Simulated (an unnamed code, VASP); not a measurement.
## Cross-check of SnS2 between VASP and the unnamed code

Aim: how closely do two programs agree when they are given the same cell, functional and k mesh? The cell is taken from a series of runs on this material, whose earlier steps may have relaxed, scaled, displaced or heated it; both programs get it as it stands.

Program: the unnamed code. Level of theory: plane waves, with VASP 6.6.1 beside it; LDA. Results are calculated unless marked as measured.

## 1. Set-up

The structure is hexagonal, space group P6_3mc (No. 186). The conventional cell has a = 3.635 Å, b = 3.635 Å, c = 11.432 Å, α = 90.00°, β = 90.00°, γ = 120.00°. Nearest to Sn lie 6 S at 2.56 Å. S has 3 Sn at 2.56 Å nearest. Nearest to S lie 3 Sn at 2.56 Å. Farther neighbours and most contacts between anions are not listed.

## 2. The unnamed code: relaxation of cell and atoms, LDA

The unnamed code runs on its PAW soft_1 files.

The relaxed volume is the usual yardstick between codes: in a stiff, nearly cubic crystal its relative difference is about their pressure difference at one cell divided by the bulk modulus.

Contents of input.yaml:

```yaml
crystal:
  lattice:
    - [3.6351180368, 0.0, 0.0]
    - [-1.8175590184, 3.1481045657, 0.0]
    - [0.0, 0.0, 11.4320405004]
  atoms:
    - { symbol: Sn, position: [0.3333333333, 0.6666666667, 0.6251056142] }
    - { symbol: Sn, position: [0.6666666667, 0.3333333333, 0.1251056142] }
    - { symbol: S, position: [0.6666666667, 0.3333333333, 0.7532159397] }
    - { symbol: S, position: [0.3333333333, 0.6666666667, 0.2532159397] }
    - { symbol: S, position: [0.0, 0.0, -0.0033195539] }
    - { symbol: S, position: [0.0, 0.0, 0.4966804461] }
kpoints:
  mp_grid: { grid: [6, 6, 2] }
hamiltonian:
  xc: lda
  pseudopotentials: { kind: paw, paw: { folder: soft_1 }, xc_functional: pbe }
scf:
  occupations: { method: gaussian, width: 0.02 }
output:
  forces: true
  stress: true
  eigenvalues: true
  write_density: true
  write_potential: true
  elf: true
  volumetric_format: npy
basis:
  ecutwfc: 260.0
relax:
  adjacent_minimum: "off"
  f_tol: 0.005
  max_steps: 80
  cell: { stress_tol: 0.05 }
```

On the command line:

```bash
> dft run input.yaml --threads 4 --pin off --max-ram 8192MiB --backend cpu --events-out ev --progress --plain --runs-dir out
```

Numbers of over 12 decimals in the logs are rounded to 6 here.

Output:

```text
Warning: basis.ecutwfc = 260 eV is below the records' recommended 420 eV, and the density's cutoff is lower with it unless basis.ecutrho_ratio is high enough to keep the records' density cutoff: compare with a run at a higher cutoff
Engine: dft, x86_64-unknown-linux-gnu
Pseudopotentials: kind: paw
Pseudopotential: Sn, paw, valence charge 14, recommended cutoff 420 eV (normal), soft_1/Sn.paw
Pseudopotential: S, paw, valence charge 6, recommended cutoff 420 eV (normal), soft_1/S.paw
Functional definition: SPW92
  exchange = slater_x
  correlation = pw_c
Crystal: 6 atoms, lattice volume = 130.825 Å³
Basis set: ecut = 260 eV, 1255 PW (Γ)
Bands: 32, of which v1, the nominal top of the filled ones, is band 26 counted from 1 (25 counted from 0)
Symmetry: 12 space group operations
Space group: P63mc (ITA 186), of the structure as read, at distance tolerance 5.1e-5 Å
k-points: 14 of 72
Non-local potential: Sn, projectors of the file, l = 0: 2, l = 1: 2, l = 2: 2, l = 3: 1
Non-local potential: S, projectors of the file, l = 0: 2, l = 1: 2, l = 2: 1
PAW form: soft (Blöchl's): semilocal exchange-correlation on the pseudo side does not see the compensation charge
PAW frozen core: Sn, regenerated for the run's functional, and the local potential with it (the file was generated under x = pbe(κ = 0.804, μ = 0.219515), c = pbe(β = 0.066725))
PAW frozen core: S, regenerated for the run's functional, and the local potential with it (the file was generated under x = pbe(κ = 0.804, μ = 0.219515), c = pbe(β = 0.066725))
PAW one-centre angular grid: Sn, 590 points (default); XC on 64 Gauss nodes
PAW one-centre angular grid: S, 110 points (default); XC on 64 Gauss nodes
Initial density: superposition of atomic densities (chi_scale 0.1, normalization cell, long waves kept (reshape's long-wave potential 0.07 eV rms))
Initial wavefunctions: pseudopotential atomic-orbital guess
Functional: x = slater, c = lda
SCF iter   1: F=—  HF=-15239.427983 eV  |F-HF|=—  |Δ(HF+E_count)|=         —  Δρ=2.94e-2  dr2=1.56e0  ethr=3.10e-3  ⟨swp⟩=7.0  Hψ=2089  notcnv=0
preconditioner: auto → Resta (q_TF=auto, 2.339 Å⁻¹)  ε∞=3.2  [insulator: Δε(μ)=0.996 eV  Ē_g=15.637 eV  σ=0.020 eV  W_gap=1.00  n_scr=38 (ndim 8)  ℏωp=23.4 eV  f_vac=0.004  D(μ)=0.00/eV (n_scr^D=0)  ε∞_Penn≈3.2]
SCF iter   2: F=—  HF=-15239.009879 eV  |F-HF|=—  |Δ(HF+E_count)|=   4.18e-1  Δρ=1.56e-2  dr2=3.51e-1  ethr=2.99e-3  ⟨swp⟩=2.1  Hψ=626  notcnv=0  defer=26
SCF iter   3: F=—  HF=-15238.922293 eV  |F-HF|=—  |Δ(HF+E_count)|=   8.76e-2  Δρ=2.95e-3  dr2=1.32e-2  ethr=6.76e-4  ⟨swp⟩=2.6  Hψ=661  notcnv=0  defer=26
SCF iter   4: F=—  HF=-15238.921812 eV  |F-HF|=—  |Δ(HF+E_count)|=   4.81e-4  Δρ=1.27e-3  dr2=5.44e-3  ethr=2.54e-5  ⟨swp⟩=3.1  Hψ=854  notcnv=0  defer=26
SCF iter   5: F=—  HF=-15238.920261 eV  |F-HF|=—  |Δ(HF+E_count)|=   1.55e-3  Δρ=2.89e-4  dr2=2.76e-4  ethr=1.05e-5  ⟨swp⟩=2.0  Hψ=568  notcnv=0  defer=26
SCF iter   6: F=—  HF=-15238.920200 eV  |F-HF|=—  |Δ(HF+E_count)|=   6.10e-5  Δρ=3.59e-5  dr2=2.18e-6  ethr=5.31e-7  ⟨swp⟩=2.0  Hψ=614  notcnv=0  defer=26
SCF iter   7: F=—  HF=-15238.920198 eV  |F-HF|=—  |Δ(HF+E_count)|=   2.44e-6  Δρ=8.34e-6  dr2=1.35e-7  ethr=4.19e-9  ⟨swp⟩=2.2  Hψ=696  notcnv=0  defer=26
SCF iter   8: F=-15238.920198 eV  HF=-15238.920198 eV  |F-HF|=6.08e-10  |Δ(HF+E_count)|=   4.67e-8  Δρ=1.09e-6  dr2=2.00e-9  ethr=1.92e-10  ⟨swp⟩=16.4  Hψ=3455  notcnv=0
SCF 1 converged in 8 iterations: F = -15238.920198 eV  dr2 = 2.00e-9
  greatest PAW one-centre occupation: 0.998 electrons in one spin orbital (limit 2), on the Sn atom at site 0 (counted from 0), in its partial waves of l = 2
relax step   1: F+E_penalty+E_count = -15238.92019777 eV  Δ(F+E_penalty+E_count) = +0.000e0 eV  max|allowed force component| = 1.479e-4 eV/Å  Δτ_max = 0.0000 Å  P = -0.005 GPa  Ω = 130.825 Å³  (8 SCF iters, dr2 threshold 1.00e-7 eV, accepted)
Initial density: handed on by an earlier stage of this run
Initial wavefunctions: pseudopotential atomic-orbital guess (no wavefunctions were taken with the density)
iter 1 solved again at ethr=1.50e-6 eV; its pass at ethr=3.10e-3 eV (dr2=7.82e-4 eV) is discarded
SCF iter   1: F=—  HF=-15238.920195 eV  |F-HF|=—  |Δ(HF+E_count)|=         —  Δρ=2.50e-6  dr2=7.26e-9  ethr=1.50e-6  ⟨swp⟩=3.1  Hψ=3267  notcnv=0
eigensolver tolerance schedule: the retry pair's looser diagonalisation over-reported the residual by 107716.73 of it (diagonalisation noise at an unbounded share of the residual, at the tolerance the schedule requests for it); recorded, not acted on — ethr = c·dr2/N_el stays at c = 1.0e-1
preconditioner: auto → Resta (q_TF=auto, 2.339 Å⁻¹)  ε∞=3.3  [insulator: Δε(μ)=0.843 eV  Ē_g=15.540 eV  σ=0.020 eV  W_gap=1.00  n_scr=38 (ndim 8)  ℏωp=23.4 eV  f_vac=0.014  D(μ)=0.00/eV (n_scr^D=0)  ε∞_Penn≈3.3]
SCF iter   2: F=—  HF=-15238.920198 eV  |F-HF|=—  |Δ(HF+E_count)|=   2.44e-6  Δρ=1.69e-6  dr2=3.66e-9  ethr=1.40e-11  ⟨swp⟩=4.4  Hψ=1367  notcnv=0
SCF iter   3: F=—  HF=-15238.920198 eV  |F-HF|=—  |Δ(HF+E_count)|=  6.26e-10  Δρ=1.18e-6  dr2=1.84e-9  ethr=7.04e-12  ⟨swp⟩=1.0  Hψ=448  notcnv=0
SCF iter   4: F=—  HF=-15238.920198 eV  |F-HF|=—  |Δ(HF+E_count)|=  1.73e-10  Δρ=8.55e-7  dr2=9.75e-10  ethr=3.54e-12  ⟨swp⟩=2.0  Hψ=812  notcnv=0
SCF iter   5: F=—  HF=-15238.920198 eV  |F-HF|=—  |Δ(HF+E_count)|=  2.33e-10  Δρ=5.76e-7  dr2=3.78e-10  ethr=1.87e-12  ⟨swp⟩=1.0  Hψ=448  notcnv=0
SCF iter   6: F=—  HF=-15238.920198 eV  |F-HF|=—  |Δ(HF+E_count)|=  1.13e-10  Δρ=3.41e-7  dr2=1.34e-10  ethr=1.00e-12  ⟨swp⟩=1.0  Hψ=448  notcnv=0
SCF iter   7: F=-15238.920198 eV  HF=-15238.920198 eV  |F-HF|=1.46e-11  |Δ(HF+E_count)|=  4.91e-11  Δρ=1.45e-7  dr2=2.27e-11  ethr=1.00e-12  ⟨swp⟩=5.6  Hψ=2061  notcnv=0
SCF 2 converged in 7 iterations: F = -15238.920198 eV  dr2 = 2.27e-11
relax step   2: F+E_penalty+E_count = -15238.92019777 eV  Δ(F+E_penalty+E_count) = -1.801e-10 eV  max|allowed force component| = 1.506e-4 eV/Å  Δτ_max = 0.0000 Å  P = -0.005 GPa  Ω = 130.825 Å³  stress off target by 3.37e-2 GPa  SCF on the basis re-selected at this cell (its energy is not comparable with the rows above)  (7 SCF iters)
basis re-selected at this cell: Δ(F+E_penalty+E_count) = -1.801e-10 eV, ΔP = -0.000 GPa vs the last step (what re-selecting the basis moved, of the pressure what is left beyond the Pulay correction that the steps carried, after the strain that the cell walked since its last selection, with what the two solves' SCF thresholds leave and, on support functions, any second-order correction that the steps lacked; it is no  [...]
SCF converged after 7 iterations
Free energy (F): -15238.920198 eV
Harris-Foulkes:  -15238.920198 eV  (|F-HF|=1.46e-11)
Internal energy: -15238.920198 eV  (E = F + TS)
E sigma→0 (E₀):  -15238.920198 eV
Fermi energy:    7.412833 eV
--- Per-component energies (eV) ---
  E_band       = -225.346643
  E_kinetic    = 767.448861
  E_local      = -3352.264114  (includes V_loc(G=0)·N_el)
  E_nonlocal   = 440.340255
  E_hartree    = 1556.334780
  E_xc         = -602.178849
  E_vxc        = -493.627852  (∫ρ·V_xc dr)
  E_paw        = -10762.837952  (= ΣΔE_a)
  E_vpaw       = -699.917420  (= ΣTr[D̂ρ^β])
  E_aug_tail   = 0.004207  (compensation charges beyond the density's cutoff)
  E_ewald      = -3287.229958
  E_core_change = 1.462573  (= ΣΔE_core)
  E_smearing   = -0.000000  (= −TS)
  E_closure    = -0.000000  (closes the sum)
  Σ components = -15238.920198   (vs F -15238.920198, Δ=0.00e0)
--- Forces (eV/Å), atoms counted from 1 ---
  atom   1  Sn    -0.00000000    -0.00000000     0.00002003
  atom   2  Sn     0.00000000     0.00000000     0.00002003
  atom   3  S     -0.00000000    -0.00000000     0.00013073
  atom   4  S      0.00000000     0.00000000     0.00013073
  atom   5  S      0.00000000    -0.00000000    -0.00015059
  atom   6  S     -0.00000000     0.00000000    -0.00015059
  max |Σ_I F_I| component: 3.21e-7 eV/Å
--- Stress (GPa, compression-positive) ---
        0.009321       0.000000      -0.000000
        0.000000       0.009321       0.000000
       -0.000000       0.000000      -0.033670
  P = ⅓ Tr σ = -0.0050 GPa (-0.050 kbar)
--- Band table (eV; the first three rows and the last of 14) ---
  k-point 0: bands = [... 22 lower, 6.4312, 6.6274, 6.6274, 6.9915, 8.5734, 9.9321, 10.2692, 10.4544, ... 2 higher]
  k-point 1: bands = [... 22 lower, 6.5483, 6.5483, 6.5483, 6.5483, 9.4226, 9.4226, 10.3420, 10.3420, ... 2 higher]
  k-point 2: bands = [... 22 lower, 5.6807, 6.4580, 6.7674, 6.9489, 9.4702, 9.6810, 11.1682, 11.4507, ... 2 higher]
  k-point 13: bands = [... 22 lower, 5.9348, 5.9348, 5.9398, 5.9398, 9.1873, 9.1873, 12.7448, 12.7448, ... 2 higher]
--- Relaxed structure (1 steps of the walk, 1 accepted, 1 SCFs on fresh bases) ---
  F+E_penalty+E_count = -15238.92019777 eV   max|allowed force component| = 1.506e-4 eV/Å   (the final SCF, on the basis selected at the relaxed cell)
  cell:  # Å, volume = 130.8252 Å³
    - [3.635118, 0.0, 0.0]
    - [-1.817559, 3.148105, 0.0]
    - [0.0, 0.0, 11.4320405004]
  atoms:
    - { symbol: Sn, position: [0.333333, 0.666667, 0.6251056142] }
    - { symbol: Sn, position: [0.666667, 0.333333, 0.125106] }
    - { symbol: S, position: [0.666667, 0.333333, 0.753216] }
    - { symbol: S, position: [0.333333, 0.666667, 0.253216] }
    - { symbol: S, position: [0.0, 0.0, -0.0033195539] }
    - { symbol: S, position: [0.0, 0.0, 0.4966804461] }
```

The job ended after 4.1 s (4 threads of Intel Xeon at 2.50GHz (Skylake/Cascade Lake), shared host; peak memory 0.37 GiB).

## 3. VASP: relaxation of cell and atoms, LDA

The same cell, functional (in two slightly different forms), mesh and smearing now go to VASP, with its own data sets.

Lines of VASP's logs that name or quote its potential files are left out.

Contents of INCAR:

```
SYSTEM = SnS2
PREC = Accurate
ENCUT = 500
EDIFF = 1E-07
NELM = 120
ISMEAR = 0
SIGMA = 0.02
LREAL = .FALSE.
ALGO = Normal
GGA = CA
NBANDS = 32
LORBIT = 11
LWAVE = .FALSE.
LCHARG = .FALSE.
ISIF = 3
IBRION = 2
NSW = 80
EDIFFG = -0.005
LASPH = .TRUE.
GGA_COMPAT = .FALSE.
NELMIN = 4
EFERMI = MIDGAP
KPAR = 2
```

Contents of POSCAR:

```
SnS2
1.0
    3.6351180000      0.0000000000      0.0000000000
   -1.8175590000      3.1481050000      0.0000000000
    0.0000000000      0.0000000000     11.4320410000
Sn S
2 4
Direct
    0.3333332274      0.6666664549      0.6251056132
    0.6666666137      0.3333332274      0.1251055695
    0.6666666137      0.3333332274      0.7532158956
    0.3333332274      0.6666664549      0.2532159393
    0.0000000000      0.0000000000      0.9966804703
    0.0000000000      0.0000000000      0.4966804265
```

Contents of KPOINTS:

```
Automatic mesh
0
Gamma
6 6 2
0 0 0
```

Potentials, in the order of the species: Sn_d and S (LDA family, release 64).

On the command line:

```bash
> mpirun -np 2 vasp_std
```

Output:

```text
[banner, memory and clock lines left out]
running    2 mpi-ranks, on    1 nodes
 distrk:  each k-point on    1 cores,    2 groups
 distr:  one band on    1 cores,    1 groups

 POSCAR found type information on POSCAR SnS
 POSCAR found :  2 types and       6 ions
 LDA part: xc-table for (Slater(with rela. corr.)+CA(PZ))
 , standard interpolation
 POSCAR, INCAR and KPOINTS ok, starting setup
 FFT: planning ... GRIDC
 FFT: planning ... GRID_SOFT
 FFT: planning ... GRID
 WAVECAR not read
 entering main loop
       N       E                     dE             d eps       ncg     rms          rms(c)
DAV:   1     0.514710339440E+03    0.51471E+03   -0.23506E+04   944   0.197E+03
DAV:   2     0.483309661675E+02   -0.46638E+03   -0.45321E+03   928   0.540E+02
DAV:   3    -0.272057001066E+02   -0.75537E+02   -0.73497E+02  1112   0.178E+02
DAV:   4    -0.310282523974E+02   -0.38226E+01   -0.38030E+01  1080   0.439E+01
DAV:   5    -0.311732329224E+02   -0.14498E+00   -0.14492E+00  1320   0.859E+00    0.125E+01
DAV:   6    -0.302259355517E+02    0.94730E+00   -0.18776E+00  1264   0.127E+01    0.864E+00
DAV:   7    -0.301458868222E+02    0.80049E-01   -0.75689E-01  1256   0.474E+00    0.132E+00
DAV:   8    -0.301277252500E+02    0.18162E-01   -0.11039E-01  1248   0.277E+00    0.941E-01
DAV:   9    -0.301274052586E+02    0.31999E-03   -0.70165E-03  1136   0.457E-01    0.223E-01
DAV:  10    -0.301273468090E+02    0.58450E-04   -0.86781E-04  1328   0.268E-01    0.182E-01
DAV:  11    -0.301273317581E+02    0.15051E-04   -0.16926E-04  1096   0.721E-02    0.490E-02
DAV:  12    -0.301273306442E+02    0.11139E-05   -0.10463E-05  1248   0.220E-02    0.154E-02
DAV:  13    -0.301273303783E+02    0.26593E-06   -0.52561E-06  1280   0.201E-02    0.711E-03
DAV:  14    -0.301273303268E+02    0.51521E-07   -0.47974E-07   952   0.542E-03
   1 F= -.30127330E+02 E0= -.30127330E+02  d E =-.301273E+02
[...]
2 F= -.30127345E+02 E0= -.30127345E+02  d E =-.143276E-04
[...]
3 F= -.30127462E+02 E0= -.30127462E+02  d E =-.131268E-03
[...]
4 F= -.30127462E+02 E0= -.30127462E+02  d E =-.131269E-03
[...]
5 F= -.30127476E+02 E0= -.30127476E+02  d E =-.140893E-04
 trial-energy change:   -0.000014  1 .order   -0.000014   -0.000018   -0.000011
 step:   2.2409(harm=  2.2409)  dis= 0.00102  next Energy=   -30.127484 (dE=-0.220E-04)
 bond charge predicted
       N       E                     dE             d eps       ncg     rms          rms(c)
DAV:   1    -0.301275178606E+02   -0.42120E-04   -0.23355E-03  1120   0.412E-01    0.381E-02
DAV:   2    -0.301274921880E+02    0.25673E-04   -0.15595E-04  1248   0.114E-01    0.185E-02
DAV:   3    -0.301274843521E+02    0.78360E-05   -0.18389E-05  1280   0.486E-02    0.821E-03
DAV:   4    -0.301274833774E+02    0.97469E-06   -0.22635E-06  1408   0.146E-02    0.346E-03
DAV:   5    -0.301274832426E+02    0.13481E-06   -0.14486E-07   688   0.434E-03    0.135E-03
DAV:   6    -0.301274832279E+02    0.14679E-07   -0.84728E-08   600   0.233E-03
   6 F= -.30127483E+02 E0= -.30127483E+02  d E =-.216324E-04
 curvature:  -1.17 expect dE=-0.106E-04 dE for cont linesearch -0.255E-08
 trial: gam= 0.46156 g(F)=  0.766E-06 g(S)=  0.825E-05 ort =-0.211E-06 (trialstep = 0.117E+01)
 search vector abs. value=  0.132E-04
 reached required accuracy - stopping structural energy minimisation
```

Hardware: 2 MPI ranks of Intel Xeon Platinum 8375C at 2.90GHz (Ice Lake), shared host.

(Part 1 of 2 ends here.)

[Lines on the potential files, build, host, timing and source positions are cut from VASP's logs without a mark.]

[Logs are printed without paths, hosts, clocks, repeated set-up lines and the standing remarks that a program may print on its own settings, such as how far it seeks lower states.]

[Hosts, paths, dates, database ids (printed as entryN), source tags and the programs' standing remarks are cut or masked in the printed files.]

[VASP runs that did not converge can be left out without a line of their own.]
